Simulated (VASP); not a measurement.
# Zn16Se15 (a cell with a defect) in VASP: further runs, part 2 of 2

VASP 6.6.1.

### 4 Single point, PBE

Input file INCAR:

```
SYSTEM = Zn16Se15
ALGO = Normal ; EDIFF = 1E-6
ENCUT = 400 ; GGA = PE
GGA_COMPAT = .False. ; ISIF = 2
ISMEAR = -1 ; LASPH = .True.
LCHARG = .False. ; LREAL = Auto
LWAVE = .False. ; NBANDS = 162
NELECT = 280.0 ; NELM = 120
PREC = Accurate ; SIGMA = 0.01
```

Input file KPOINTS:

```
k-points
0
Gamma
  1 1 1
  0 0 0
```

Input file POSCAR:

```
Zn16Se15
1.0
   -5.6648850000      5.6648850000     -5.6648850000
    5.6648850000      5.6648850000      5.6648850000
    5.6648850000     -5.6648850000     -5.6648850000
Zn Se
16 15
Direct
    0.0060308373      0.0059143301     -0.0473467687
    0.0058165347      0.2597929172      0.7565316860
    0.0058259788      0.5067730413      0.5096159057
    0.0059998570      0.7028666954      0.2556301672
    0.2606307983      0.0052437075      0.7574251728
    0.3087485448      0.3078086316      0.5575487411
    0.2606206481      0.5077550559      0.2549931729
    0.2530623305      0.7505334177      0.0002722915
    0.5079608853      0.0057558097      0.5101415121
    0.5079072214      0.2603130514      0.2554721764
    0.5037993710      0.5031055352      0.0076860342
    0.5038224077      0.7578801688      0.7528781255
    0.7031135672      0.0050191663      0.2547846073
    0.7507209767      0.2519708697     -0.0002630239
    0.7600973365      0.5046107732      0.7543690649
    0.7507151513      0.7499353473      0.5017093021
    0.5087111212      0.2537988856      0.5035663566
    0.0058463676      0.2598138356      0.0072715510
    0.0062439926      0.5052138746      0.7550128555
    0.0058399244      0.7574803372      0.5095435300
    0.2599946866      0.0054981699      0.0079541774
    0.2534202371      0.2525994791      0.7564177384
    0.2534036437      0.5066694205      0.5023460317
    0.2599990997      0.7582783234      0.2552645817
    0.5054933154      0.0049030122      0.7548817849
    0.5054510374      0.5050839514      0.2546772794
    0.5040353864      0.7509231873      0.0006953363
    0.7580492808      0.0049264019      0.5088143007
    0.7580602254      0.2590571565      0.2547237940
    0.7519924941      0.5036235511      0.0013330368
    0.7520349486      0.7515912503      0.7534081451
```

Launch:

```sh
$ cat potpaw_PBE.64/Zn/POTCAR potpaw_PBE.64/Se/POTCAR > POTCAR
$ mpirun -np 1 vasp_gam > vasp.out
```

It took 3.3 min on 1 thread of Intel Xeon 8481C, shared host; peak memory 0.53 GiB.

The run converged. Its results:

```yaml
Free_energy: -92.6465 eV
Largest_force: 0.033 eV/Å
```

Forces on the atoms (eV/Å):
```
Zn   0.004 -0.011 -0.006
Zn  -0.010 -0.010 -0.003
Zn  -0.011  0.004  0.011
Zn   0.005  0.005  0.010
Zn   0.002 -0.005  0.012
Zn  -0.011 -0.009  0.008
Zn   0.002 -0.013  0.004
Zn   0.008 -0.001  0.000
Zn  -0.010  0.005  0.007
Zn  -0.009 -0.006 -0.006
Zn  -0.008  0.009  0.007
Zn  -0.008 -0.007 -0.008
Zn  -0.008  0.006 -0.008
Zn   0.008 -0.004 -0.015
Zn  -0.001 -0.015  0.014
Zn   0.008  0.014  0.004
Se  -0.014  0.015 -0.013
Se   0.018  0.006  0.009
Se   0.010  0.005 -0.006
Se   0.021 -0.009 -0.005
Se  -0.006  0.001 -0.019
Se   0.003 -0.023 -0.011
Se   0.003  0.014  0.022
Se  -0.006  0.018  0.000
Se   0.003  0.008 -0.001
Se   0.003  0.004 -0.009
Se  -0.018 -0.004  0.003
Se   0.010 -0.007 -0.029
Se   0.009  0.031  0.006
Se   0.001  0.004  0.020
Se   0.001 -0.024 -0.001
```

Levels at points of the mesh, in eV from the Fermi level:
| k point | band 137 | band 138 | band 139 | band 140 | band 141 | band 142 | band 143 | band 144 |
| --- | --- | --- | --- | --- | --- | --- | --- | --- |
| (0.00, 0.00, 0.00) | -0.93 | -0.28 | -0.28 | -0.28 | 1.00 | 1.97 | 3.15 | 3.15 |

Caveat: the k points lie up to 0.78 Å⁻¹ apart; the cell carries a net charge on a neutralising background, which shifts energy and pressure; the cell is charged against a uniform background, so pressure and absolute levels hang on convention.

### 5 Single point, PBE

Input file INCAR:

```
PREC = Accurate
ENCUT = 400
EDIFF = 1E-6
ISMEAR = -1
SIGMA = 0.01
LREAL = Auto
LASPH = T
NELM = 120
ALGO = Normal
ISIF = 2
LWAVE = F
LCHARG = F
GGA = PE
NBANDS = 162
GGA_COMPAT = F
```

Input file KPOINTS:

```
regular mesh
0
Gamma
  1 1 1
```

Input file POSCAR:

```
Zn16Se15
1.0
   -5.6648850000      5.6648850000     -5.6648850000
    5.6648850000      5.6648850000      5.6648850000
    5.6648850000     -5.6648850000     -5.6648850000
Zn Se
16 15
Direct
   -0.0023559172     -0.0054309134     -0.0030656403
    0.0019155729      0.2490959658      0.7460987293
    0.0020133683      0.4964512960      0.4988295438
   -0.0023909576      0.7472438540      0.2442489124
    0.2526211035      0.0022713612      0.7544037522
    0.2907992837      0.2490730174      0.4988326330
    0.2526671768      0.5046928578      0.2519803138
    0.2449022354      0.7473141997     -0.0029506336
    0.4994078432      0.0412581191      0.4988993598
    0.4995920482      0.2492523679      0.2907874564
    0.4995650397      0.4964224340      0.0013664002
    0.4994796011      0.7517376787      0.7461526580
    0.7549396854      0.0023139040      0.2520127946
    0.7466918569      0.2491240334      0.0013536903
    0.7109410871      0.4605805767      0.7101096492
    0.7466644954      0.7517867530      0.4988115381
    0.0123482648      0.0064419666      0.2561364441
   -0.0002872079      0.2495337505     -0.0008826305
   -0.0123382028      0.4939652791      0.7436399856
   -0.0003250728      0.7494364846      0.4992493228
    0.2569456397      0.0065928082      0.0119321045
    0.2553000635      0.2492969407      0.7418812562
    0.2553356335      0.4921578284      0.4989971553
    0.2569024790      0.7622216515      0.2563054678
    0.4996028163      0.0050429091      0.7417776354
    0.4996560389      0.4921188162      0.2547147029
    0.4998490702      0.7493856451     -0.0008974586
    0.7423073902      0.0051011627      0.4989909769
    0.7424349303      0.2493280093      0.2547091424
    0.7442773331      0.4938907851     -0.0131563130
    0.7442339959      0.7372913131      0.7435883517
```

Launch:

```sh
$ cat potpaw_PBE.64/Zn/POTCAR potpaw_PBE.64/Se/POTCAR > POTCAR
$ mpirun -np 1 vasp_gam > vasp.out
```

Wall time 3.2 min (1 thread of Intel Xeon 8481C, shared host); peak memory 0.55 GiB.

The run converged. Its results:

```yaml
Free_energy: -88.9590 eV
Pressure: 0.1 GPa
Largest_force: 0.022 eV/Å
Band_gap_on_the_k_mesh: 2.10 eV
```

Forces in eV/Å, atoms in the order of the input:
```
Zn   0.000 -0.001  0.002
Zn   0.001  0.002 -0.002
Zn   0.000  0.002  0.000
Zn  -0.001 -0.003  0.000
Zn  -0.001 -0.001  0.003
Zn  -0.007  0.012 -0.012
Zn  -0.001 -0.002  0.002
Zn  -0.002  0.000  0.000
Zn   0.010  0.011  0.008
Zn   0.010 -0.009 -0.010
Zn   0.003  0.000  0.000
Zn   0.001  0.000  0.000
Zn  -0.002 -0.001  0.002
Zn   0.001  0.002 -0.002
Zn  -0.011 -0.016  0.011
Zn   0.000  0.002 -0.001
Se   0.006 -0.003  0.002
Se  -0.010 -0.001  0.009
Se   0.005  0.000 -0.003
Se  -0.013 -0.002  0.009
Se   0.004 -0.003  0.000
Se   0.002 -0.001 -0.001
Se   0.002  0.002  0.000
Se   0.000 -0.004 -0.003
Se   0.002  0.000 -0.002
Se   0.002  0.003  0.002
Se  -0.013  0.000  0.004
Se   0.000  0.000 -0.006
Se   0.003  0.003 -0.004
Se   0.006  0.002 -0.002
Se   0.004  0.002 -0.005
```

Levels at points of the mesh, in eV from the valence-band top:
| k point | band 139 | band 140 | band 141 | band 142 | band 143 | band 144 |
| --- | --- | --- | --- | --- | --- | --- |
| (0.00, 0.00, 0.00) | 0.00 | 0.00 | 0.00 | 2.10 | 2.59 | 2.59 |

Caveat: the k points lie up to 0.78 Å⁻¹ apart.
